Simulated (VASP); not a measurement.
# MnS: convergence, band structure

MnS, Fm-3m (no. 225), 2 atoms in the cell. PBE, DFT+U; PAW potentials Mn_pv, S (PBE set). VASP 6.6.1.

Wanted: band energies at the path's corners within 0.02 eV; smallest gap over path and mesh within 0.01 eV.

What the run is for: bands; Accuracy asked: standard; Route: KPOINTS_OPT.

Band energies at the path's corners: counted from the valence top.

POSCAR:
```
MnS
1.0
    0.0000000000      2.6045000000      2.6045000000
    2.6045000000      0.0000000000      2.6045000000
    2.6045000000      2.6045000000      0.0000000000
Mn S
1 1
Direct
    0.0000000000      0.0000000000      0.0000000000
    0.5000000000      0.5000000000      0.5000000000
```

The series start from Plane-wave cutoff (eV): 310; k-point mesh: 6 × 6 × 6; k points a path segment: 12; Electronic threshold (eV): 1e-6; Precision mode (PREC): Accurate; Bands in all (NBANDS): 25; Aspherical gradient terms in the spheres (LASPH): yes; Highest l that the mixer handles (LMAXMIX): 4. Each series keeps the choices made before it, and each single choice may use up half of a tolerance.

## Plane-wave cutoff (eV)

| Plane-wave cutoff (eV) | Band energies at the path's corners, largest deviation (eV) | Smallest gap over path and mesh (eV) | Time (s) |
|---|---|---|---|
| 220 | 0.145 | 1.224 | 32 |
| 270 | 0.034 | 1.235 | 44 |
| 310 | 0.021 | 1.232 | 50 |
| 350 | 0.013 | 1.233 | 51 |
| 430 | 0.003 | 1.234 | 106 |
| 540 (reference) | 0.000 | 1.235 | 120 |

Chosen: 430, the loosest value from which every tighter one stays within half of the tolerance.

## k-point mesh

| k-point mesh | Band energies at the path's corners, largest deviation (eV) | Smallest gap over path and mesh (eV) | Time (s) |
|---|---|---|---|
| 3 × 3 × 3 | 0.077 | 1.186 | 95 |
| 4 × 4 × 4 | 0.020 | 1.220 | 100 |
| 5 × 5 × 5 | 0.006 | 1.231 | 102 |
| 6 × 6 × 6 | 0.002 | 1.234 | 106 |
| 7 × 7 × 7 | 0.001 | 1.235 | 110 |
| 9 × 9 × 9 (reference) | 0.000 | 1.236 | 132 |

Chosen: 6 × 6 × 6.

## Electronic threshold (eV)

| Electronic threshold (eV) | Band energies at the path's corners, largest deviation (eV) | Smallest gap over path and mesh (eV) | Time (s) |
|---|---|---|---|
| 0.0001 | 0.001 | 1.233 | 53 |
| 1e-5 | 0.000 | 1.234 | 58 |
| 1e-6 | 0.000 | 1.234 | 62 |
| 1e-7 (reference) | 0.000 | 1.234 | 70 |

Chosen: 0.0001.

## Precision mode (PREC)

| Precision mode (PREC) | Band energies at the path's corners, largest deviation (eV) | Smallest gap over path and mesh (eV) | Time (s) |
|---|---|---|---|
| SingleN | 0.008 | 1.234 | 25 |
| Normal | 0.000 | 1.233 | 26 |
| Accurate (reference) | 0.000 | 1.233 | 53 |

Chosen: SingleN.

## Bands in all (NBANDS)

| Bands in all (NBANDS) | Band energies at the path's corners, largest deviation (eV) | Smallest gap over path and mesh (eV) | Time (s) |
|---|---|---|---|
| 15 | 0.001 | 1.233 | 15 |
| 16 | 0.001 | 1.234 | 23 |
| 17 | 0.001 | 1.234 | 20 |
| 19 | 0.001 | 1.233 | 20 |
| 25 | 0.001 | 1.234 | 25 |
| 35 (reference) | 0.000 | 1.234 | 33 |

Chosen: 15.

## Aspherical gradient terms in the spheres (LASPH)

| Aspherical gradient terms in the spheres (LASPH) | Band energies at the path's corners, largest deviation (eV) | Smallest gap over path and mesh (eV) | Time (s) |
|---|---|---|---|
| yes | 0.000 | 1.233 | 15 |
| no | 0.002 | 1.232 | 14 |

Chosen: yes; no other choice that stays within half of the tolerance saves 30 % of the time.

## Highest l that the mixer handles (LMAXMIX)

| Highest l that the mixer handles (LMAXMIX) | Band energies at the path's corners, largest deviation (eV) | Smallest gap over path and mesh (eV) | Time (s) |
|---|---|---|---|
| 4 | 0.000 | 1.233 | 15 |
| 2 | 0.001 | 1.234 | 17 |
| 6 | 0.000 | 1.233 | 17 |

Chosen: 4.

Also changed on the way: k points a path segment: 5.

## All choices together

| Input | Band energies at the path's corners, largest deviation (eV) | Smallest gap over path and mesh (eV) | Time (s) |
|---|---|---|---|
| the program's defaults (naive) | 0.031 | 1.230 | 12 |
| chosen settings | 0.013 | 1.233 | 15 |
| reference settings throughout | 0.000 | 1.237 | 432 |

The tolerance is met.

## The input

INCAR:
```
GGA = PE ; ISPIN = 2
MAGMOM = 4 0 ; LORBIT = 11
LDAU = True ; LDAUTYPE = 2
LDAUL = 2 -1 ; LDAUU = 6 0
LDAUJ = 0 0 ; ISMEAR = 0
SIGMA = 0.03 ; LWAVE = False
LCHARG = False ; NBANDS = 15
PREC = SingleN ; LASPH = True
LREAL = False ; ALGO = Normal
EDIFF = 1E-4 ; NELM = 200
GGA_COMPAT = False ; ENCUT = 430
EFERMI = MIDGAP ; LMAXMIX = 4
```

KPOINTS:
```
Automatic mesh
0
Gamma
  6 6 6
  0 0 0
```

KPOINTS_OPT:
```
path GXWKGLUWLK,UX
5
line-mode
reciprocal
 0.0000000000  0.0000000000  0.0000000000  G
 0.5000000000  0.0000000000  0.5000000000  X

 0.5000000000  0.0000000000  0.5000000000  X
 0.5000000000  0.2500000000  0.7500000000  W

 0.5000000000  0.2500000000  0.7500000000  W
 0.3750000000  0.3750000000  0.7500000000  K

 0.3750000000  0.3750000000  0.7500000000  K
 0.0000000000  0.0000000000  0.0000000000  G

 0.0000000000  0.0000000000  0.0000000000  G
 0.5000000000  0.5000000000  0.5000000000  L

 0.5000000000  0.5000000000  0.5000000000  L
 0.6250000000  0.2500000000  0.6250000000  U

 0.6250000000  0.2500000000  0.6250000000  U
 0.5000000000  0.2500000000  0.7500000000  W

 0.5000000000  0.2500000000  0.7500000000  W
 0.5000000000  0.5000000000  0.5000000000  L

 0.5000000000  0.5000000000  0.5000000000  L
 0.3750000000  0.3750000000  0.7500000000  K

 0.6250000000  0.2500000000  0.6250000000  U
 0.5000000000  0.0000000000  0.5000000000  X
```

Commands:
```
cat potpaw_PBE.64/Mn_pv/POTCAR potpaw_PBE.64/S/POTCAR > POTCAR
mpirun -np 1 vasp_std > vasp.out
```

The chosen input took VASP 6.6.1 15 s on 1 core (Intel Xeon Platinum 8259CL @ 2.50GHz (Skylake/Cascade Lake)), a shared host.

## An input that fails: fixed density asked without a density file (and a path of k points in place of the mesh)

VASP's message: ERROR: charge density could not be read from file CHGCAR for ICHARG>10.

Changes against the starting input:
```
- NELM = 200
+ NELM = 50
+ ICHARG = 11
```
